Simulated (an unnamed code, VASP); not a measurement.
# AlRu: VASP beside the unnamed code, part 2 of 2

Wanted: the spread between two codes on one cell, functional and k mesh. The cell is taken from a series of runs on this material, whose earlier steps may have relaxed, scaled, displaced or heated it; both programs get it as it stands.

VASP 6.6.1 and the unnamed code.

So far: The structure; VASP: zone-centre phonons, LDA.

### Step 3. The unnamed code: zone-centre phonons, LDA

Level of this step: the unnamed code beside VASP: Kohn-Sham DFT, plane waves, LDA (unnamed code).

The unnamed code runs on its PAW soft_1 files.

The same cell, functional (in two slightly different forms), mesh and smearing now go to the unnamed code, which takes its cutoff from its data sets.

input.yaml reads:

```yaml
crystal:
  lattice:
    - [2.9831747455, 0.0, 0.0]
    - [0.0, 2.9831747455, 0.0]
    - [0.0, 0.0, 2.9260960069]
  atoms:
    - { symbol: Al, position: [0.0, 0.0, 0.0] }
    - { symbol: Ru, position: [0.5, 0.5, 0.5] }
kpoints:
  mp_grid: { grid: [16, 16, 16] }
hamiltonian:
  xc: lda
  pseudopotentials: { kind: paw, paw: { folder: soft_1 }, xc_functional: pbe }
scf:
  occupations: { method: methfessel_paxton, width: 0.2 }
output:
  eigenvalues: true
phonons:
  method: dfpt
```

Run with:

```sh
dft run input.yaml --threads 4 --pin off --max-ram 10240MiB --backend cpu --events-out ev --progress --plain --runs-dir out
```

Numbers of over 12 decimals in the logs are rounded to 6 here.

What it wrote:

```text
zone centre: on kpoints.mp_grid the ground state, and the responses unless they are solved on pairs of k-points, stand on 729 of the mesh's 4096 k-points, reduced under 8 symmetry operations, with k and −k counted as one. Each operation leaves every solved displacement unchanged or reverses it
Engine: dft, aarch64-unknown-linux-gnu
Pseudopotentials: kind: paw
Pseudopotential: Al, paw, valence charge 3, recommended cutoff 420 eV (normal), soft_1/Al.paw
Pseudopotential: Ru, paw, valence charge 16, recommended cutoff 420 eV (normal), soft_1/Ru.paw
Functional definition: SPW92
  exchange = slater_x
  correlation = pw_c
Crystal: 2 atoms, lattice volume = 26.040 Å³
Basis set: ecut = 420 eV, 485 PW (Γ), exchange–correlation on 40×40×40 points (8 copies of the dense FFT grid, shifted against one another)
Bands: 14, of which v1, the nominal top of the filled ones, is band 10 counted from 1 (9 counted from 0)
Symmetry: 16 space group operations
k-points: 729 of 4096 (irreducible under 8 space group operations)
Non-local potential: Al, projectors of the file, l = 0: 2, l = 1: 2, l = 2: 1
Non-local potential: Ru, projectors of the file, l = 0: 3, l = 1: 2, l = 2: 2, l = 3: 1
PAW form: soft (Blöchl's): semilocal exchange-correlation on the pseudo side does not see the compensation charge
PAW frozen core: Al, regenerated for the run's functional, and the local potential with it (the file was generated under x = pbe(κ = 0.804, μ = 0.219515), c = pbe(β = 0.066725))
PAW frozen core: Ru, regenerated for the run's functional, and the local potential with it (the file was generated under x = pbe(κ = 0.804, μ = 0.219515), c = pbe(β = 0.066725))
PAW one-centre angular grid: Al, 110 points (default); XC on 64 Gauss nodes
PAW one-centre angular grid: Ru, 590 points (default); XC on 64 Gauss nodes
Initial density: superposition of atomic densities (chi_scale 0.1, normalization cell, long waves kept (reshape's long-wave potential 0.00 eV rms))
Initial wavefunctions: pseudopotential atomic-orbital guess
Functional: x = slater, c = lda
SCF iter   1: F=—  HF=-6273.547963 eV  |F-HF|=—  |Δ(HF+E_count)|=         —  Δρ=1.17e-1  dr2=4.18e0  ethr=3.10e-3  ⟨swp⟩=4.7  Hψ=49546  notcnv=0
preconditioner: auto → none  [metal: Δε(μ)=0.003 eV  Ē_g=8.964 eV  σ=0.200 eV  W_gap=0.01  n_scr=6 (ndim 8)  ℏωp=24.1 eV  f_vac=0.000  D(μ)=1.37/eV (n_scr^D=18)  sad-step TF]
SCF iter   2: F=—  HF=-6272.856103 eV  |F-HF|=—  |Δ(HF+E_count)|=   6.92e-1  S|Δr|=    0.00e0  Δρ=6.89e-2  dr2=1.53e0  ethr=3.10e-3  ⟨swp⟩=2.9  Hψ=23018  notcnv=0  defer=56
SCF iter   3: F=—  HF=-6272.493142 eV  |F-HF|=—  |Δ(HF+E_count)|=   3.63e-1  S|Δr|=    0.00e0  Δρ=3.98e-3  dr2=4.19e-3  ethr=3.10e-3  ⟨swp⟩=2.1  Hψ=16851  notcnv=0  defer=56
SCF iter   4: F=—  HF=-6272.492596 eV  |F-HF|=—  |Δ(HF+E_count)|=   5.46e-4  S|Δr|=    0.00e0  Δρ=4.98e-4  dr2=1.50e-5  ethr=2.20e-5  ⟨swp⟩=1.3  Hψ=16550  notcnv=0  defer=56
SCF iter   5: F=—  HF=-6272.492607 eV  |F-HF|=—  |Δ(HF+E_count)|=   1.10e-5  S|Δr|=    0.00e0  Δρ=1.06e-4  dr2=1.92e-6  ethr=7.92e-8  ⟨swp⟩=2.2  Hψ=16490  notcnv=0  defer=56
SCF iter   6: F=—  HF=-6272.492608 eV  |F-HF|=—  |Δ(HF+E_count)|=   5.33e-7  S|Δr|=    0.00e0  Δρ=2.95e-5  dr2=1.50e-7  ethr=1.01e-8  ⟨swp⟩=2.2  Hψ=16418  notcnv=0  defer=56
SCF iter   7: F=—  HF=-6272.492608 eV  |F-HF|=—  |Δ(HF+E_count)|=   5.58e-8  S|Δr|=    0.00e0  Δρ=4.67e-6  dr2=4.44e-9  ethr=7.88e-10  ⟨swp⟩=2.4  Hψ=17085  notcnv=0  defer=56
SCF iter   8: F=—  HF=-6272.492607 eV  |F-HF|=—  |Δ(HF+E_count)|=   1.19e-9  S|Δr|=    0.00e0  Δρ=2.97e-7  dr2=1.93e-11  ethr=2.33e-11  ⟨swp⟩=2.5  Hψ=15108  notcnv=0  defer=56
SCF iter   9: F=-6272.492607 eV  HF=-6272.492607 eV  |F-HF|=0.00e0  |Δ(HF+E_count)|=  5.46e-12  S|Δr|=    0.00e0  Δρ=3.97e-8  dr2=3.96e-13  ethr=1.00e-12  ⟨swp⟩=5.4  Hψ=37779  notcnv=0
SCF 1 converged in 9 iterations: F = -6272.492607 eV  dr2 = 3.96e-13
  greatest PAW one-centre occupation: 1.000 electrons in one spin orbital (limit 2), on the Ru atom at site 1 (counted from 0), in its partial waves of l = 0
DFPT response loops at Γ: preconditioner auto → Kerker (q_TF=auto, 2.589 Å⁻¹) (partly filled bands, converged f_vac=0.000); β = 1.00, the filter's whole step (`scf.mixing.beta` (0.50) is not read by the response loops under this deck's `scf.mixing.preconditioner`; to damp them name `kerker` or `kerker_dos`, under which they read `scf.mixing.beta`, and type it under 1.00, their step now; both keys bind the ground state too); Broyden in place of MSR1
SCF converged after 9 iterations
Stability not checked: this state was not tested for a lower state beside it, because cold or Methfessel-Paxton smearing, or corrected tetrahedra, fill the levels in a way that the test cannot read (fill_not_monotonic; see scf.lower_state_search)
Free energy (F): -6272.492607 eV
Harris-Foulkes:  -6272.492607 eV  (|F-HF|=0.00e0)
Internal energy: -6272.491244 eV  (E = F + TS)
E sigma→0 (E₀):  -6272.492267 eV
Entropy (-TS):   -0.001364 eV (-0.682 meV/atom)
Fermi energy:    16.280943 eV
--- Per-component energies (eV) ---
  E_band       = -117.185117
  E_kinetic    = 489.676747
  E_local      = -1791.203703  (includes V_loc(G=0)·N_el)
  E_nonlocal   = 431.825287
  E_hartree    = 647.709431
  E_xc         = -208.854579
  E_vxc        = -247.112127  (∫ρ·V_xc dr)
  E_paw        = -3829.044248  (= ΣΔE_a)
  E_vpaw       = -295.790816  (= ΣTr[D̂ρ^β])
  E_aug_tail   = 0.000602  (compensation charges beyond the density's cutoff)
  E_ewald      = -2013.228182
  E_core_change = 0.627401  (= ΣΔE_core)
  E_smearing   = -0.001364  (= −TS)
  E_closure    = -0.000000  (closes the sum)
  Σ components = -6272.492607   (vs F -6272.492607, Δ=0.00e0)
--- Band table (eV; the first three rows and the last of 729) ---
  k-point 0: bands = [... 6 lower, 12.5235, 16.3766, 16.5059, 16.5059, 22.2257, 22.2257, 22.8275, 27.3526]
  k-point 1: bands = [... 6 lower, 12.5595, 16.3876, 16.3963, 16.3963, 22.3890, 22.3890, 22.4130, 27.2781]
  k-point 2: bands = [... 6 lower, 12.6505, 16.1096, 16.1096, 16.4190, 21.4948, 22.8369, 22.8369, 26.7895]
  k-point 728: bands = [... 6 lower, 11.5203, 17.8707, 18.0161, 18.9242, 20.4027, 20.4027, 20.5287, 24.9144]
--- Phonons (Γ-DFPT): 4 representative perturbations + reference, on 729 of 4096 k-points (Σ response iterations 12) ---
  k mesh reduced under 8 symmetry operations, with k and −k counted as one. Each operation leaves every solved displacement unchanged or reverses it
  ASR residual: 5.309e-5 → 0.000e0 eV/Å²; symmetrization residual: 4.459e-7 eV/Å²
  ASR residual per site (eV/Å²): 7.40e-6 5.31e-5
  Γ frequencies (cm⁻¹): 0.00 0.00 0.00 315.45 319.83 319.83
  non-analytic LO–TO correction: not included (Born effective charges unavailable; polar crystals: no LO–TO splitting at Γ)
```

Wall time 18 s (4 threads of Arm Neoverse V2, shared host); peak memory 0.94 GiB.

### Step 4. Side by side

Known differences besides the potentials themselves: the two LDA forms differ slightly; the data sets hold 19 valence electrons in the unnamed code (on its PAW soft_1 files) and 17 in VASP; the cutoff is 420 eV in the unnamed code and 500 eV in VASP; VASP's log shows a relativistic correction to its local exchange, the unnamed code's none. Total energies have different zeros and are not compared.

The two programs side by side:

```csv
quantity,unnamed code,VASP,difference
optical mode 1 (cm⁻¹),315.4,318.1,-0.84 %
optical mode 2 to 3 (cm⁻¹),319.8,322.6,-0.87 %
```

Modes are paired by rising frequency, not by their patterns, so a pair may set unlike modes beside each other; they are those without the splitting of longitudinal modes.

### Step 5. Summary of results

| Quantity | Value |
| --- | --- |
| r.m.s. difference of the optical zone-centre modes, each program's sorted by frequency (zone-centre phonons, LDA) | 2.8 cm⁻¹ |
| difference in optical mode 2 to 3 (zone-centre phonons, LDA) | -0.9 % |

**Reading.** The r.m.s. difference of the optical zone-centre modes, each program's sorted by frequency is 2.8 cm⁻¹ (zone-centre phonons, LDA). The data sets hold unlike numbers of valence electrons (19 in the unnamed code and 17 in VASP), so part of the differences may come from the potentials. Among the rows given in per cent, the largest difference of the zone-centre phonons, LDA pair is in optical mode 2 to 3, -0.9 %. How closely two codes agree says nothing of how well the functional describes the real material.

[Lines on the potential files, build, host, timing and source positions are cut from VASP's logs without a mark.]

[Logs are printed without paths, hosts, clocks, repeated set-up lines and the standing remarks that a program may print on its own settings, such as how far it seeks lower states.]

[Hosts, paths, dates, database ids (printed as entryN), source tags and the programs' standing remarks are cut or masked in the printed files.]

[VASP runs that did not converge can be left out without a line of their own.]
